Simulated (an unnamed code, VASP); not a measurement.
## SrN2 (I4/mmm) in two plane-wave programs

One calculation is typed for both programs; each brings its own data sets. How far apart do they land? The cell is taken from a series of runs on this material, whose earlier steps may have relaxed, scaled, displaced or heated it; both programs get it as it stands.

Method: plane waves, with VASP 6.6.1 beside it; PBE, in the unnamed code.

**1. Set-up**

Symmetry: I4/mmm, No. 139, tetragonal system. Conventional cell: a = 3.811 Å, b = 3.811 Å, c = 6.290 Å, α = 90.00°, β = 90.00°, γ = 90.00°. Nearest to Sr lie 10 N at 2.52 to 2.77 Å. Nearest to N lie 1 N at 1.25 Å and 5 Sr at 2.52 to 2.77 Å. Farther neighbours and most contacts between anions are not listed.

**2. VASP: relaxation of cell and atoms, PBE**

The relaxed volume is the usual yardstick between codes: in a stiff, nearly cubic crystal its relative difference is about their pressure difference at one cell divided by the bulk modulus.

Lines of VASP's logs that name or quote its potential files are left out.

Input file INCAR:

```
SYSTEM = SrN2
ALGO = Normal
EDIFF = 1E-6
EDIFFG = -0.01
ENCUT = 600
GGA = PE
IBRION = 2
ISIF = 3
ISMEAR = -1
LASPH = .TRUE.
LCHARG = .FALSE.
LREAL = .FALSE.
LWAVE = .FALSE.
NELM = 80
NSW = 80
PREC = Accurate
SIGMA = 0.05
```

Input file POSCAR:

```
SrN2
1.0
   -1.9055203000      1.9055203000      3.1450338000
    1.9055203000     -1.9055203000      3.1450338000
    1.9055203000      1.9055203000     -3.1450338000
Sr N
1 2
Direct
    0.0000000000      0.0000000000      0.0000000000
    0.5992921400      0.5992921400      0.0000000000
    0.4007078600      0.4007078600      0.0000000000
```

Input file KPOINTS:

```
k-points
0
G
  14 14 14
  0 0 0
```

The projector-augmented-wave data sets are Sr_sv and N (PBE family, release 64).

Run with:

```
$ mpirun -np 1 vasp_std > vasp.out
```

Numbers of over 12 decimals in the logs are rounded to 6 here.

Output:

```text
[banner, memory and clock lines left out]
POSCAR found type information on POSCAR SrN
 POSCAR found :  2 types and       3 ions
 LDA part: xc-table for (Slater+PW92), standard interpolation
 POSCAR, INCAR and KPOINTS ok, starting setup
 FFT: planning ... GRIDC
 FFT: planning ... GRID_SOFT
 FFT: planning ... GRID
 WAVECAR not read
 entering main loop
N       E                     dE             d eps       ncg     rms          rms(c)
DAV:   1     0.110190687990E+03    0.11019E+03   -0.11933E+04  6832   0.155E+03
DAV:   2    -0.149714195477E+02   -0.12516E+03   -0.12237E+03  8886   0.302E+02
DAV:   3    -0.208988738518E+02   -0.59275E+01   -0.58410E+01 10068   0.677E+01
DAV:   4    -0.210282489568E+02   -0.12938E+00   -0.12907E+00  9852   0.815E+00
DAV:   5    -0.210299525693E+02   -0.17036E-02   -0.17036E-02  9876   0.858E-01    0.161E+01
DAV:   6    -0.198315746753E+02    0.11984E+01   -0.44913E+00  8800   0.130E+01    0.127E+01
DAV:   7    -0.197912553158E+02    0.40319E-01   -0.31731E-01 10512   0.446E+00    0.605E+00
DAV:   8    -0.197912875020E+02   -0.32186E-04   -0.50456E-02  8748   0.189E+00    0.430E-01
DAV:   9    -0.197921572183E+02   -0.86972E-03   -0.61666E-03  9650   0.597E-01    0.167E-01
DAV:  10    -0.197924505889E+02   -0.29337E-03   -0.81252E-04  8010   0.238E-01    0.480E-02
DAV:  11    -0.197924941411E+02   -0.43552E-04   -0.53858E-05  9408   0.643E-02    0.141E-02
DAV:  12    -0.197925070322E+02   -0.12891E-04   -0.18466E-05  8002   0.373E-02    0.114E-02
DAV:  13    -0.197925066776E+02    0.35460E-06   -0.58159E-07  7484   0.789E-03
   1 F= -.19792507E+02 E0= -.19786147E+02  d E =-.197925E+02
[...]
2 F= -.19764242E+02 E0= -.19757512E+02  d E =0.282648E-01
[...]
3 F= -.19794549E+02 E0= -.19788117E+02  d E =-.204252E-02
[...]
4 F= -.19797880E+02 E0= -.19791418E+02  d E =-.333047E-02
[...]
5 F= -.19797883E+02 E0= -.19791420E+02  d E =-.333332E-02
[...]
6 F= -.19797892E+02 E0= -.19791468E+02  d E =-.939129E-05
[...]
7 F= -.19797950E+02 E0= -.19791507E+02  d E =-.671467E-04
       N       E                     dE             d eps       ncg     rms          rms(c)
DAV:   1    -0.197980820434E+02   -0.13163E-03   -0.12609E-02  6838   0.906E-01    0.822E-02
DAV:   2    -0.197980296901E+02    0.52353E-04   -0.21699E-04  9238   0.139E-01    0.478E-02
DAV:   3    -0.197980052296E+02    0.24461E-04   -0.46559E-05  8490   0.527E-02    0.185E-02
DAV:   4    -0.197980047468E+02    0.48279E-06   -0.73391E-06 11294   0.184E-02
   8 F= -.19798005E+02 E0= -.19791569E+02  d E =-.550785E-04
[... lines that VASP prints between these steps are left out, but for these:]
 ZBRENT: accuracy reached
 reached required accuracy - stopping structural energy minimisation
```

OUTCAR, selected parts (step 2):

```text
 ion  position               nearest neighbor table
   1  0.000  0.000  0.000-   2 2.52   3 2.52   2 2.77   3 2.77   2 2.77   2 2.77   2 2.77   3 2.77
                             3 2.77   3 2.77
   2  0.599  0.599  0.000-   3 1.25   1 2.52   1 2.77   1 2.77   1 2.77   1 2.77
   3  0.401  0.401  0.000-   2 1.25   1 2.52   1 2.77   1 2.77   1 2.77   1 2.77

----------------------------------------------------------------------------------------

  volume of cell :      45.6786

  direct lattice vectors                    reciprocal lattice vectors
    -1.905520300  1.905520300  3.145033800     0.000000000  0.262395525  0.158980803
     1.905520300 -1.905520300  3.145033800     0.262395525  0.000000000  0.158980803
     1.905520300  1.905520300 -3.145033800     0.262395525  0.262395525  0.000000000

 Following reciprocal coordinates:
            Coordinates               Weight
  0.000000  0.000000  0.000000      1.000000
  0.071429  0.000000  0.000000      8.000000
  0.142857  0.000000  0.000000      8.000000
  0.214286  0.000000  0.000000      8.000000
  0.285714  0.000000  0.000000      8.000000
  0.357143  0.000000  0.000000      8.000000
  0.428571  0.000000  0.000000      8.000000
  0.500000  0.000000  0.000000      4.000000
  0.071429  0.071429  0.000000      8.000000
  0.142857  0.071429  0.000000     16.000000
  0.214286  0.071429  0.000000     16.000000
  0.285714  0.071429  0.000000     16.000000
  0.357143  0.071429 -0.000000     16.000000
  0.428571  0.071429  0.000000     16.000000
  0.500000  0.071429  0.000000     16.000000
 -0.428571  0.071429  0.000000     16.000000
 -0.357143  0.071429  0.000000     16.000000
 -0.285714  0.071429  0.000000     16.000000
 -0.214286  0.071429  0.000000     16.000000
 -0.142857  0.071429 -0.000000     16.000000
 -0.071429  0.071429  0.000000      4.000000
  0.142857  0.142857  0.000000      8.000000
[...]
3     -13.0749      2.00000
      4     -12.9769      2.00000
      5     -12.9287      2.00000
      6      -6.1612      2.00000
      7      -2.5403      2.00000
      8      -2.0278      2.00000
      9      -1.8268      2.00000
     10       3.6563      2.00000
     11       4.2637      1.89121
     12       7.1449      0.00000
     13       7.8663      0.00000
     14       9.8668      0.00000

 k-point    12 :       0.2857    0.0714    0.0000
  band No.  band energies     occupation
      1     -31.0091      2.00000
      2     -17.4982      2.00000
      3     -13.0717      2.00000
      4     -12.9697      2.00000
      5     -12.9535      2.00000
      6      -6.3020      2.00000
      7      -2.6331      2.00000
      8      -2.1773      2.00000
      9      -1.6354      2.00000
     10       3.8708      1.99996
     11       4.5559      0.09585
     12       7.5287      0.00000
     13       8.4544      0.00000
     14       9.5290      0.00000

 k-point    13 :       0.3571    0.0714   -0.0000
  band No.  band energies     occupation
      1     -31.0003      2.00000
      2     -17.5337      2.00000
      3     -13.0595      2.00000
      4     -12.9780      2.00000
      5     -12.9668      2.00000
      6      -6.3962      2.00000
      7      -2.7441      2.00000
      8      -2.3220      2.00000
      9      -1.4569      2.00000
     10       4.1170      1.99390
     11       4.7674      0.00146
     12       7.8302      0.00000
     13       8.7610      0.00000
     14       9.7410      0.00000

 k-point    14 :       0.4286    0.0714    0.0000
  band No.  band energies     occupation
      1     -30.9948      2.00000
      2     -17.5575      2.00000
      3     -13.0424      2.00000
      4     -12.9915      2.00000
      5     -12.9730      2.00000
      6      -6.4343      2.00000
      7      -2.8232      2.00000
      8      -2.4204      2.00000
      9      -1.3696      2.00000
     10       4.2957      1.80317
     11       4.8545      0.00026
     12       7.9098      0.00000
     13       8.9629      0.00000
     14       9.7837      0.00000

 [... further k-points ...]

------------------------ aborting loop because EDIFF is reached ----------------------------------------

  FORCE on cell =-STRESS in cart. coord.  units (eV):
  Direction    XX          YY          ZZ          XY          YZ          ZX
  --------------------------------------------------------------------------------------
  augment     5.80209     5.80209     5.85508     0.00000     0.00000     0.00000
  -------------------------------------------------------------------------------------
  Total        0.0187899      0.0187899     -0.0052772      0.0000000      0.0000000      0.0000000
  in kB        0.6455024      0.6455024     -0.1812913      0.0000000      0.0000000      0.0000000
  external PRESSURE =       0.3699045 kB  Pullay stress =       0.0000000 kB

 VOLUME and BASIS-vectors are now :
 -----------------------------------------------------------------------------
  energy-cutoff  :      600.00
  volume of cell :       46.64
      direct lattice vectors                 reciprocal lattice vectors
    -1.923876506  1.923876506  3.150091343     0.000000000  0.259891941  0.158725556
     1.923876506 -1.923876506  3.150091343     0.259891941  0.000000000  0.158725556
     1.923876506  1.923876506 -3.150091343     0.259891941  0.259891941  0.000000000

 POSITION                                       TOTAL-FORCE (eV/Angst)
 -----------------------------------------------------------------------------------
      1.92388      1.92388     -3.15009        -0.000000     -0.000000      0.000000
      0.00000      0.00000      3.77697        -0.000000      0.000000      0.000176
      0.00000      0.00000      2.52321         0.000000      0.000000     -0.000176
 -----------------------------------------------------------------------------------
    total drift:                               -0.000000     -0.000000      0.000000

  FREE ENERGIE OF THE ION-ELECTRON SYSTEM (eV)
  ---------------------------------------------------
  free  energy   TOTEN  =       -19.7980047468 eV

  energy  without entropy=      -19.7851328423  energy(sigma->0) =      -19.79156879

 reached required accuracy - stopping structural energy minimisation

[... 10 further parts left out ...]
```

CONTCAR:

```
SrN2
   1.00000000000000
    -1.9238765064360372    1.9238765064360372    3.1500913434937319
     1.9238765064360372   -1.9238765064360372    3.1500913434937319
     1.9238765064360372    1.9238765064360372   -3.1500913434937319
  Sr              N
     1     2
Direct
     0.0000000000000000    0.0000000000000000    1.0000000000000000
     0.5995023769882406    0.5995023769882406    0.0000000000000000
     0.4004976230117593    0.4004976230117593    0.0000000000000000
```

**3. The unnamed code: relaxation of cell and atoms, PBE**

The unnamed code runs on its default PAW (the set named soft_2) files.

The same cell, functional, mesh and smearing now go to the unnamed code.

Input file input.yaml:

```yaml
crystal:
  lattice:
    - [-1.9055203, 1.9055203, 3.1450338]
    - [1.9055203, -1.9055203, 3.1450338]
    - [1.9055203, 1.9055203, -3.1450338]
  atoms:
    - { symbol: Sr, position: [0.0, 0.0, 0.0] }
    - { symbol: "N", position: [0.59929214, 0.59929214, 0.0] }
    - { symbol: "N", position: [0.40070786, 0.40070786, 0.0] }
basis:
  ecutwfc: 420
  xc_grid: 2
hamiltonian:
  xc: pbe
kpoints:
  mp_grid: { grid: [14, 14, 14] }
scf:
  occupations: { method: fermi_dirac, width: 0.05 }
  max_iter: 150
output:
  forces: true
  stress: true
relax:
  f_tol: 0.01
  max_steps: 60
  cell: {}
checkpoint:
  write: "../pbe.run"
  compress: false
  write_wavefunctions: false
  write_every: 100000
```

Run with:

```
$ dft run input.yaml --threads 1 --pin off --max-ram 2355MiB --backend cpu --events-out ev --progress --plain --runs-dir out
```

Output:

```text
Engine: dft, x86_64-unknown-linux-gnu
Pseudopotentials: kind: paw
Pseudopotential: Sr, paw, valence charge 10, recommended cutoff 420 eV (normal), Sr.paw
Pseudopotential: N, paw, valence charge 5, recommended cutoff 420 eV (normal), N.paw
Functional definition: PBE
  parameter kappa = 0.804
  parameter beta = 0.066725
  exchange = pbe_x(kappa = kappa, mu = beta*pi^2/3)
  correlation = pbe_c(beta = beta)
Crystal: 3 atoms, lattice volume = 45.679 Å³
Basis set: ecut = 420 eV, 895 PW (Γ), exchange–correlation on 60×60×60 points (8 copies of the dense FFT grid, shifted against one another)
Bands: 14, of which v1, the nominal top of the filled ones, is band 10 counted from 1 (9 counted from 0)
Symmetry: 16 space group operations
Space group: I4/mmm (ITA 139), of the structure as read, at distance tolerance 3.6e-5 Å
k-points: 244 of 2744
Non-local potential: Sr, projectors of the file, l = 0: 3, l = 1: 2, l = 2: 2
Non-local potential: N, projectors of the file, l = 0: 2, l = 1: 2, l = 2: 1
PAW form: soft (Blöchl's): semilocal exchange-correlation on the pseudo side does not see the compensation charge
PAW one-centre angular grid: Sr, 110 points (default); XC on 64 Gauss nodes
PAW one-centre angular grid: N, 110 points (default); XC on 64 Gauss nodes
Initial density: superposition of atomic densities (neutral atoms: chi_scale 0, normalization atom), corrected by the library's trained network
Initial wavefunctions: pseudopotential atomic-orbital guess
Functional: x = pbe(κ = 0.804, μ = 0.219515), c = pbe(β = 0.066725)
SCF iter   1: F=—  HF=-4313.671308 eV  |F-HF|=—  |Δ(HF+E_count)|=         —  Δρ=1.66e-3  dr2=4.45e-4  ethr=1.77e-3  ⟨swp⟩=6.8  Hψ=24074  notcnv=0
preconditioner: auto → Kerker (q_TF=auto, 2.377 Å⁻¹)  [metal: Δε(μ)=0.000 eV  Ē_g=15.322 eV  σ=0.050 eV  W_gap=0.00  n_scr=14 (ndim 8)  ℏωp=23.3 eV  f_vac=0.000  D(μ)=1.54/eV (n_scr^D=14)]
SCF iter   2: F=—  HF=-4313.674333 eV  |F-HF|=—  |Δ(HF+E_count)|=   3.02e-3  Δρ=1.10e-3  dr2=3.76e-4  ethr=2.22e-6  ⟨swp⟩=3.1  Hψ=8846  notcnv=0
SCF iter   3: F=—  HF=-4313.674914 eV  |F-HF|=—  |Δ(HF+E_count)|=   5.81e-4  Δρ=3.91e-4  dr2=4.52e-5  ethr=1.88e-6  ⟨swp⟩=2.1  Hψ=4777  notcnv=0
SCF iter   4: F=—  HF=-4313.674964 eV  |F-HF|=—  |Δ(HF+E_count)|=   5.06e-5  Δρ=1.50e-4  dr2=8.49e-6  ethr=2.26e-7  ⟨swp⟩=2.3  Hψ=5399  notcnv=0
SCF iter   5: F=—  HF=-4313.674969 eV  |F-HF|=—  |Δ(HF+E_count)|=   4.93e-6  Δρ=2.70e-5  dr2=3.61e-7  ethr=4.24e-8  ⟨swp⟩=2.9  Hψ=5738  notcnv=0
SCF iter   6: F=-4313.674969 eV  HF=-4313.674969 eV  |F-HF|=1.57e-8  |Δ(HF+E_count)|=   1.72e-7  Δρ=6.02e-6  dr2=2.12e-8  ethr=5.00e-10  ⟨swp⟩=5.0  Hψ=13341  notcnv=0
SCF 1 converged in 6 iterations: F = -4313.674969 eV  dr2 = 2.12e-8
  greatest PAW one-centre occupation: 0.986 electrons in one spin orbital (limit 2), on the Sr atom at site 0 (counted from 0), in its partial waves of l = 0
relax step   1: F+E_penalty+E_count = -4313.67496932 eV  Δ(F+E_penalty+E_count) = +0.000e0 eV  max|allowed force component| = 8.503e-2 eV/Å  Δτ_max = 0.0000 Å  P = +1.141 GPa  Ω = 45.679 Å³  (6 SCF iters, dr2 threshold 1.00e-7 eV, accepted)
[...]
relax step   2: F+E_penalty+E_count = -4313.67272756 eV  Δ(F+E_penalty+E_count) = +2.242e-3 eV  max|allowed force component| = 6.636e-3 eV/Å  Δτ_max = 0.0005 Å  P = -0.935 GPa  Ω = 47.096 Å³  energy of the carried Pulay correction = -3.355e-3 eV  (5 SCF iters, dr2 threshold 3.00e-7 eV, accepted)
[...]
relax step   3: F+E_penalty+E_count = -4313.67636323 eV  Δ(F+E_penalty+E_count) = -3.636e-3 eV  max|allowed force component| = 1.502e-2 eV/Å  Δτ_max = 0.0008 Å  P = -0.041 GPa  Ω = 46.455 Å³  energy of the carried Pulay correction = -1.852e-3 eV  (4 SCF iters, dr2 threshold 3.00e-7 eV, accepted)
[...]
relax step   4: F+E_penalty+E_count = -4313.67644843 eV  Δ(F+E_penalty+E_count) = -8.521e-5 eV  max|allowed force component| = 5.310e-3 eV/Å  Δτ_max = 0.0002 Å  P = +0.001 GPa  Ω = 46.423 Å³  energy of the carried Pulay correction = -1.775e-3 eV  (4 SCF iters, dr2 threshold 1.41e-8 eV, accepted)
[...]
relax step   5: F+E_penalty+E_count = -4313.67853926 eV  Δ(F+E_penalty+E_count) = -2.091e-3 eV  max|allowed force component| = 4.830e-3 eV/Å  Δτ_max = 0.0000 Å  P = +0.069 GPa  Ω = 46.423 Å³  stress off target by 1.10e-1 GPa  SCF on the basis re-selected at this cell (its energy is not comparable with the rows above)  (5 SCF iters)
[...]
relax step   6: F+E_penalty+E_count = -4313.67842543 eV  Δ(F+E_penalty+E_count) = +1.138e-4 eV  max|allowed force component| = 3.676e-3 eV/Å  Δτ_max = 0.0001 Å  P = +0.013 GPa  Ω = 46.476 Å³  energy of the carried Pulay correction = -1.379e-4 eV  (4 SCF iters, dr2 threshold 3.05e-8 eV, accepted)
[...]
relax step   7: F+E_penalty+E_count = -4313.67857053 eV  Δ(F+E_penalty+E_count) = -1.451e-4 eV  max|allowed force component| = 3.690e-3 eV/Å  Δτ_max = 0.0000 Å  P = +0.015 GPa  Ω = 46.476 Å³  stress off target by 2.63e-2 GPa  SCF on the basis re-selected at this cell (its energy is not comparable with the rows above)  (5 SCF iters)
basis re-selected at this cell: Δ(F+E_penalty+E_count) = -1.451e-4 eV, ΔP = +0.002 GPa vs the last step (what re-selecting the basis moved, of the pressure what is left beyond the Pulay correction that the steps carried, after the strain that the cell walked since its last selection, with what the two solves' SCF thresholds leave and, on support functions, any second-order correction that the steps lacked; it is no m [...]
SCF converged after 5 iterations
Free energy (F): -4313.678571 eV
Harris-Foulkes:  -4313.678571 eV  (|F-HF|=3.64e-12)
Internal energy: -4313.665807 eV  (E = F + TS)
E sigma→0 (E₀):  -4313.672189 eV
Entropy (-TS):   -0.012763 eV (-4.254 meV/atom)
Fermi energy:    9.465338 eV
--- Per-component energies (eV) ---
  E_band       = -92.083839
  E_kinetic    = 505.144414
  E_local      = -1041.240970  (includes V_loc(G=0)·N_el)
  E_nonlocal   = 294.217550
  E_hartree    = 270.907905
  E_xc         = -292.920152
  E_vxc        = -313.928056  (∫ρ·V_xc dr)
  E_paw        = -2948.530396  (= ΣΔE_a)
  E_vpaw       = -78.092836  (= ΣTr[D̂ρ^β])
  E_aug_tail   = 0.000196  (compensation charges beyond the density's cutoff)
  E_ewald      = -1101.244353
  E_smearing   = -0.012763  (= −TS)
  E_closure    = 0.000000  (closes the sum)
  Σ components = -4313.678571   (vs F -4313.678571, Δ=0.00e0)
--- Forces (eV/Å), atoms counted from 1 ---
  atom   1  Sr     0.00000000     0.00000000    -0.00000000
  atom   2  N      0.00000000    -0.00000000     0.00369014
  atom   3  N      0.00000000    -0.00000000    -0.00369014
  max |Σ_I F_I| component: 1.95e-18 eV/Å
--- Stress (GPa, compression-positive) ---
        0.009379       0.000000       0.000000
        0.000000       0.009379       0.000000
        0.000000       0.000000       0.026324
  P = ⅓ Tr σ = 0.0150 GPa (0.150 kbar)
--- Relaxed structure (5 steps of the walk, 5 accepted, 2 SCFs on fresh bases) ---
  F+E_penalty+E_count = -4313.67857053 eV   max|allowed force component| = 3.690e-3 eV/Å   (the final SCF, on the basis selected at the relaxed cell)
  cell:  # Å, volume = 46.4759 Å³
    - [-1.922424, 1.922424, 3.143905]
    - [1.922424, -1.922424, 3.143905]
    - [1.922424, 1.922424, -3.143905]
  atoms:
    - { symbol: Sr, position: [0, 0, 0] }
    - { symbol: N, position: [0.599390, 0.599390, 0] }
    - { symbol: N, position: [0.400610, 0.400610, 0] }
```

It took 46 s on 1 thread of Intel Xeon Platinum 8488C (Sapphire Rapids), shared host; peak memory 0.5 GiB.

**4. Side by side**

Known differences besides the potentials themselves: the cutoff is 420 eV in the unnamed code and 600 eV in VASP; the unnamed code adds a Pulay correction to the stress that steers its cell, VASP none. Total energies have different zeros and are not compared.

Compared:

```tsv
quantity	unnamed code	VASP	difference
volume (Å³)	46.48	46.64	-0.35 %
edge a after relaxation, in the typed setting (Å)	4.156	4.162	-0.14 %
```

**5. What came out**

```json
{
 "difference in volume (relaxation of cell and atoms, PBE)": "-0.35 %"
}
```

The difference in volume is -0.35 % (relaxation of cell and atoms, PBE), within the 1.2 % picked in this series as the mark of a large difference, as far as the stopping tolerances let one tell. Such differences can come from data sets, numerical settings and the points named under the comparisons, not from the functional's error against experiment.

[Lines on the potential files, build, host, timing and source positions are cut from VASP's logs without a mark.]

[Logs are printed without paths, hosts, clocks, repeated set-up lines and the standing remarks that a program may print on its own settings, such as how far it seeks lower states.]

[Hosts, paths, dates, database ids (printed as entryN), source tags and the programs' standing remarks are cut or masked in the printed files.]

[VASP runs that did not converge can be left out without a line of their own.]
